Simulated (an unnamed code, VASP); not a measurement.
# Cross-check of PbS between VASP and the unnamed code

Aim: how closely do two programs agree when they are given the same cell, functional and k mesh? The structure shown comes from an earlier run, which isn't shown and may have moved the atoms alone.

Calculated with the unnamed code; plane waves, with VASP 6.6.1 beside it; LDA.

### 1. The structure

The structure is orthorhombic, space group Cmcm (No. 63). Conventional cell: a = 4.059 Å, b = 11.403 Å, c = 4.193 Å, α = 90.00°, β = 90.00°, γ = 90.00°. Nearest to Pb lie 5 S at 2.67 to 2.92 Å. S has 5 Pb at 2.67 to 2.92 Å nearest. Farther neighbours and most contacts between anions are not listed.

### 2. The unnamed code: elastic constants, LDA

The unnamed code runs on its default PAW (the set named soft_2) files.

Elastic constants are differences of stresses under small strains, so they test the stress and the mesh.

The input, input.yaml:

```yaml
crystal:
  lattice:
    - [2.0294163703, -5.7017262865, 0.0]
    - [2.0294163703, 5.7017262865, 0.0]
    - [0.0, 0.0, 4.1927353148]
  atoms:
    - { symbol: Pb, position: [0.8748036006, 0.1251963994, 0.75] }
    - { symbol: Pb, position: [0.1251963994, 0.8748036006, 0.25] }
    - { symbol: S, position: [0.6405409303, 0.3594590697, 0.75] }
    - { symbol: S, position: [0.3594590697, 0.6405409303, 0.25] }
kpoints:
  mp_grid: { grid: [8, 8, 8] }
hamiltonian:
  xc: lda
scf:
  occupations: { method: gaussian, width: 0.02 }
output:
  forces: true
  stress: true
  eigenvalues: true
elastic:
  mode: relaxed_ion
  stencil: two_point
```

On the command line:

```console
$ dft run input.yaml --threads 4 --pin off --max-ram 8192MiB --backend cpu --events-out ev --progress --plain --runs-dir out
```

Numbers of over 12 decimals in the logs are rounded to 6 here.

Log:

```text
Engine: dft, x86_64-unknown-linux-gnu
Pseudopotentials: kind: paw
Pseudopotential: Pb, paw, valence charge 14, recommended cutoff 420 eV (normal), Pb.paw
Pseudopotential: S, paw, valence charge 6, recommended cutoff 420 eV (normal), S.paw
Functional definition: SPW92
  exchange = slater_x
  correlation = pw_c
Crystal: 4 atoms, lattice volume = 97.030 Å³
Basis set: ecut = 420 eV, 1907 PW (Γ)
Bands: 24, of which v1, the nominal top of the filled ones, is band 20 counted from 1 (19 counted from 0)
Symmetry: 8 space group operations
Space group: Cmcm (ITA 63), of the structure as read, at distance tolerance 4.6e-5 Å
k-points: 105 of 512
Non-local potential: Pb, projectors of the file, l = 0: 2, l = 1: 2, l = 2: 2, l = 3: 2
Non-local potential: S, projectors of the file, l = 0: 2, l = 1: 2, l = 2: 2
PAW form: soft (Blöchl's): semilocal exchange-correlation on the pseudo side does not see the compensation charge
PAW frozen core: Pb, regenerated for the run's functional, and the local potential with it (the file was generated under x = pbe(κ = 0.804, μ = 0.219515), c = pbe(β = 0.066725))
PAW frozen core: S, regenerated for the run's functional, and the local potential with it (the file was generated under x = pbe(κ = 0.804, μ = 0.219515), c = pbe(β = 0.066725))
PAW one-centre angular grid: Pb, 590 points (default); XC on 64 Gauss nodes
PAW one-centre angular grid: S, 110 points (default); XC on 64 Gauss nodes
Initial density: superposition of atomic densities (neutral atoms: chi_scale 0, normalization atom), corrected by the library's trained network
Initial wavefunctions: pseudopotential atomic-orbital guess
Functional: x = slater, c = lda
SCF iter   1: F=—  HF=-24945.800383 eV  |F-HF|=—  |Δ(HF+E_count)|=         —  Δρ=6.19e-3  dr2=4.90e-2  ethr=1.77e-3  ⟨swp⟩=7.5  Hψ=12976  notcnv=0
preconditioner: auto → Resta (q_TF=auto, 2.354 Å⁻¹)  ε∞=3.9  [insulator: Δε(μ)=0.856 eV  Ē_g=14.010 eV  σ=0.020 eV  W_gap=1.00  n_scr=26 (ndim 8)  ℏωp=23.8 eV  f_vac=0.000  D(μ)=0.00/eV (n_scr^D=0)  ε∞_Penn≈3.9]
SCF iter   2: F=—  HF=-24945.784566 eV  |F-HF|=—  |Δ(HF+E_count)|=   1.58e-2  Δρ=2.83e-3  dr2=6.48e-3  ethr=1.23e-4  ⟨swp⟩=2.2  Hψ=3931  notcnv=0
SCF iter   3: F=—  HF=-24945.782366 eV  |F-HF|=—  |Δ(HF+E_count)|=   2.20e-3  Δρ=6.51e-4  dr2=4.18e-4  ethr=1.62e-5  ⟨swp⟩=3.0  Hψ=5024  notcnv=0
SCF iter   4: F=—  HF=-24945.782265 eV  |F-HF|=—  |Δ(HF+E_count)|=   1.01e-4  Δρ=1.87e-4  dr2=2.77e-5  ethr=1.04e-6  ⟨swp⟩=2.1  Hψ=3040  notcnv=0
SCF iter   5: F=—  HF=-24945.782263 eV  |F-HF|=—  |Δ(HF+E_count)|=   1.55e-6  Δρ=2.38e-5  dr2=4.77e-7  ethr=6.92e-8  ⟨swp⟩=2.2  Hψ=3216  notcnv=0
SCF iter   6: F=—  HF=-24945.782262 eV  |F-HF|=—  |Δ(HF+E_count)|=   1.33e-6  Δρ=4.34e-6  dr2=2.68e-8  ethr=1.19e-9  ⟨swp⟩=2.3  Hψ=4396  notcnv=0
SCF iter   7: F=—  HF=-24945.782262 eV  |F-HF|=—  |Δ(HF+E_count)|=  2.47e-10  Δρ=1.11e-6  dr2=1.73e-9  ethr=6.70e-11  ⟨swp⟩=2.0  Hψ=4581  notcnv=0
SCF iter   8: F=—  HF=-24945.782262 eV  |F-HF|=—  |Δ(HF+E_count)|=  2.26e-10  Δρ=3.47e-7  dr2=1.37e-10  ethr=4.32e-12  ⟨swp⟩=2.0  Hψ=4620  notcnv=0
SCF iter   9: F=—  HF=-24945.782262 eV  |F-HF|=—  |Δ(HF+E_count)|=  2.18e-11  Δρ=7.79e-8  dr2=5.10e-12  ethr=3.43e-13 (applied; sched 1.00e-12)  ⟨swp⟩=2.1  Hψ=3435  notcnv=0
SCF iter  10: F=—  HF=-24945.782262 eV  |F-HF|=—  |Δ(HF+E_count)|=  7.28e-12  Δρ=1.18e-8  dr2=1.27e-13  ethr=1.27e-14 (applied; sched 1.00e-12)  ⟨swp⟩=2.2  Hψ=4446  notcnv=0
SCF iter  11: F=-24945.782262 eV  HF=-24945.782262 eV  |F-HF|=0.00e0  |Δ(HF+E_count)|=  7.28e-12  Δρ=3.04e-9  dr2=6.74e-15  ethr=1.00e-12  ⟨swp⟩=4.8  Hψ=8604  notcnv=0
SCF 1 converged in 11 iterations: F = -24945.782262 eV  dr2 = 6.74e-15
  greatest PAW one-centre occupation: 0.982 electrons in one spin orbital (limit 2), on the Pb atom at site 1 (counted from 0), in its partial waves of l = 2
relax step   1: F+E_penalty+E_count = -24945.78226191 eV  Δ(F+E_penalty+E_count) = +0.000e0 eV  max|allowed force component| = 2.098e-3 eV/Å  Δτ_max = 0.0000 Å  (11 SCF iters, accepted)
[...]
relax step   3: F+E_penalty+E_count = -24945.78226540 eV  Δ(F+E_penalty+E_count) = +4.985e-7 eV  max|allowed force component| = 1.989e-3 eV/Å  Δτ_max = 0.0004 Å  (7 SCF iters, rejected (line search))
[...]
relax step   4: F+E_penalty+E_count = -24945.78226602 eV  Δ(F+E_penalty+E_count) = -1.251e-7 eV  max|allowed force component| = 1.665e-5 eV/Å  Δτ_max = 0.0001 Å  (7 SCF iters, accepted)
iter 1 solved again at ethr=1.00e-12 eV; its pass at ethr=3.10e-3 eV (dr2=1.84e-14 eV) is discarded
SCF iter   1: F=—  HF=-24945.782266 eV  |F-HF|=—  |Δ(HF+E_count)|=         —  Δρ=2.24e-9  dr2=5.54e-15  ethr=1.00e-12  ⟨swp⟩=2.0  Hψ=24936  notcnv=0
SCF iter   2: F=-24945.782266 eV  HF=-24945.782266 eV  |F-HF|=3.64e-12  |Δ(HF+E_count)|=  3.64e-12  Δρ=1.34e-9  dr2=1.89e-15  ethr=1.00e-12  ⟨swp⟩=5.0  Hψ=15737  notcnv=0
SCF 49 converged in 2 iterations: F = -24945.782266 eV  dr2 = 1.89e-15
SCF converged after 9 iterations
Free energy (F): -24945.782263 eV
Harris-Foulkes:  -24945.782263 eV  (|F-HF|=1.09e-11)
Internal energy: -24945.782263 eV  (E = F + TS)
E sigma→0 (E₀):  -24945.782263 eV
Fermi energy:    9.084727 eV
--- Per-component energies (eV) ---
  E_band       = -87.844600
  E_kinetic    = 792.029656
  E_local      = -2356.416773  (includes V_loc(G=0)·N_el)
  E_nonlocal   = 767.686936
  E_hartree    = 916.343931
  E_xc         = -632.416275
  E_vxc        = -444.409912  (∫ρ·V_xc dr)
  E_paw        = -21340.031395  (= ΣΔE_a)
  E_vpaw       = -679.422458  (= ΣTr[D̂ρ^β])
  E_aug_tail   = 0.000092  (compensation charges beyond the density's cutoff)
  E_ewald      = -3093.129402
  E_core_change = 0.150968  (= ΣΔE_core)
  E_smearing   = -0.000000  (= −TS)
  E_closure    = -0.000000  (closes the sum)
  Σ components = -24945.782263   (vs F -24945.782263, Δ=0.00e0)
--- Forces (eV/Å), atoms counted from 1 ---
  atom   1  Pb     0.00000000    -0.00001004     0.00000000
  atom   2  Pb     0.00000000     0.00001004     0.00000000
  atom   3  S      0.00000000    -0.00001041     0.00000000
  atom   4  S      0.00000000     0.00001041     0.00000000
  max |Σ_I F_I| component: 1.69e-21 eV/Å
--- Stress (GPa, compression-positive) ---
       -0.011903       0.000000       0.000000
        0.000000      -0.004899       0.000000
        0.000000       0.000000      -0.003931
  P = ⅓ Tr σ = -0.0069 GPa (-0.069 kbar)
--- Band table (eV; the first three rows and the last of 105) ---
  k-point 0: bands = [... 16 lower, 5.9597, 6.5142, 6.8592, 7.8648, 13.0136, 13.0634, 13.4538, 14.0380]
  k-point 1: bands = [... 16 lower, 6.0842, 6.6293, 7.0902, 7.7631, 12.6867, 12.9822, 13.1658, 13.6466]
  k-point 2: bands = [... 16 lower, 6.4329, 6.9328, 7.5969, 7.6284, 11.7119, 12.0264, 12.0284, 12.8423]
  k-point 104: bands = [... 16 lower, 7.3355, 7.3355, 7.8936, 7.8936, 10.2076, 10.2076, 11.6820, 11.6820]
--- Elastic constants: 6 strain directions × 2 members + reference (group order 8) ---
  dense FFT box of the reference and of every strained cell: 45×45×30
  strains applied: 11, 22, 33, 23, 13, 12; error gains: componentwise 1.00 (the most a stress slope's error grows in a printed constant), spectral 1.00 (1 for all six strains in a standard setting)
  reference relaxed by the batch: 4 steps; max|allowed force component| 2.10e-3 eV/Å at the deck's positions, 1.04e-5 at the last accepted step, 1.04e-5 by the solve of record
  largest displacement 3.6e-4 Å; the constants are those of the deck's cell at these positions:
  atoms:
    - { symbol: Pb, position: [0.874811, 0.125189, 0.75] }
    - { symbol: Pb, position: [0.125189, 0.874811, 0.25] }
    - { symbol: S, position: [0.640509, 0.359491, 0.75] }
    - { symbol: S, position: [0.359491, 0.640509, 0.25] }
  C = ∂σ_k/∂η_j (tension-positive GPa; Voigt order 11 22 33 23 13 12):
       104.463     11.019     61.129      0.000      0.000      0.000
        11.028     68.342     23.784      0.000      0.000      0.000
        61.136     23.781    101.220      0.000      0.000      0.000
         0.000      0.000      0.000     17.857      0.000      0.000
         0.000      0.000      0.000      0.000     71.085      0.000
         0.000      0.000      0.000      0.000      0.000     -3.761
  reference stress σ⁰ (GPa):      0.012      0.005      0.004     -0.000     -0.000     -0.000
  C* (energy form; C + prestress term) asymmetry max|C*_kj − C*_jk| = 3.753e-3 GPa — a small one proves nothing (zero by symmetry where the batch's group is 432, −43m or m−3m); a large one is finite-difference/SCF noise where every solve meets its electron count
  moduli (Voigt/Reuss/Hill, GPa): K = 51.77/45.38/48.57   G = 28.91/-43.08/-7.09   E = -22.35   ν = 0.577
  mechanically stable: NO (min eigenvalue of sym C = -3.76 GPa)
  strain η (Voigt 11):  stress-route row diagonal C_11 = 104.46 GPa, energy-path curvature d²(F+E_count+ΔE)/dδ²/Ω₀ = 104.46 GPa
         δ    σ_11 (GPa)             F (eV)   n_scf  n_hpsi   n_pw
    -2.000e-3      -0.1980      -24945.7821505       2   27362   1916   relax 2 steps, max|allowed force component| 7.81e-6 eV/Å
     2.000e-3       0.2198      -24945.7821238       2   27211   1924   relax 2 steps, max|allowed force component| 1.58e-5 eV/Å
  strain η (Voigt 22):  stress-route row diagonal C_22 = 68.34 GPa, energy-path curvature d²(F+E_count+ΔE)/dδ²/Ω₀ = 68.34 GPa
         δ    σ_22 (GPa)             F (eV)   n_scf  n_hpsi   n_pw
    -2.000e-3      -0.1339      -24945.7821842       2   27310   1916   relax 3 steps, max|allowed force component| 3.22e-6 eV/Å
     2.000e-3       0.1394      -24945.7821742       2   27213   1924   relax 3 steps, max|allowed force component| 4.71e-6 eV/Å
  strain η (Voigt 33):  stress-route row diagonal C_33 = 101.22 GPa, energy-path curvature d²(F+E_count+ΔE)/dδ²/Ω₀ = 101.21 GPa
         δ    σ_33 (GPa)             F (eV)   n_scf  n_hpsi   n_pw
    -2.000e-3      -0.1995      -24945.7821430       2   27401   1920   relax 2 steps, max|allowed force component| 1.19e-5 eV/Å
     2.000e-3       0.2054      -24945.7821369       2   27404   1924   relax 2 steps, max|allowed force component| 2.14e-5 eV/Å
  strain η (Voigt 23):  stress-route row diagonal C_44 = 17.86 GPa, energy-path curvature d²(F+E_count+ΔE)/dδ²/Ω₀ = 17.85 GPa
         δ    σ_23 (GPa)             F (eV)   n_scf  n_hpsi   n_pw
    -2.000e-3      -0.0357      -24945.7822407       2   39094   1920   relax 4 steps, max|allowed force component| 8.67e-6 eV/Å
     2.000e-3       0.0357      -24945.7822407       2   39321   1920   relax 2 steps, max|allowed force component| 2.58e-5 eV/Å
  strain η (Voigt 13):  stress-route row diagonal C_55 = 71.09 GPa, energy-path curvature d²(F+E_count+ΔE)/dδ²/Ω₀ = 71.08 GPa
         δ    σ_13 (GPa)             F (eV)   n_scf  n_hpsi   n_pw
    -2.000e-3      -0.1422      -24945.7821763       2   39091   1922   relax 1 steps, max|allowed force component| 3.62e-5 eV/Å
     2.000e-3       0.1422      -24945.7821763       2   39156   1922   relax 1 steps, max|allowed force component| 3.62e-5 eV/Å
  strain η (Voigt 12):  stress-route row diagonal C_66 = -3.76 GPa, energy-path curvature d²(F+E_count+ΔE)/dδ²/Ω₀ = -3.77 GPa
         δ    σ_12 (GPa)             F (eV)   n_scf  n_hpsi   n_pw
    -2.000e-3       0.0075      -24945.7822660       2   44446   1920   relax 6 steps, max|allowed force component| 3.28e-5 eV/Å
     2.000e-3      -0.0075      -24945.7822660       2   44399   1920   relax 4 steps, max|allowed force component| 1.66e-5 eV/Å
```

Run time: 1.8 min. Hardware: 4 threads of Intel Xeon 6975P-C (Granite Rapids), shared host; peak memory 0.7 GiB.

The column dr2 measures how far the density is from self-consistency, as an energy; F and HF (Harris–Foulkes) agree once it is small.

(Part 1 of 2 ends here.)

[Lines on the potential files, build, host, timing and source positions are cut from VASP's logs without a mark.]

[Logs are printed without paths, hosts, clocks, repeated set-up lines and the standing remarks that a program may print on its own settings, such as how far it seeks lower states.]

[Hosts, paths, dates, database ids (printed as entryN), source tags and the programs' standing remarks are cut or masked in the printed files.]

[VASP runs that did not converge can be left out without a line of their own.]
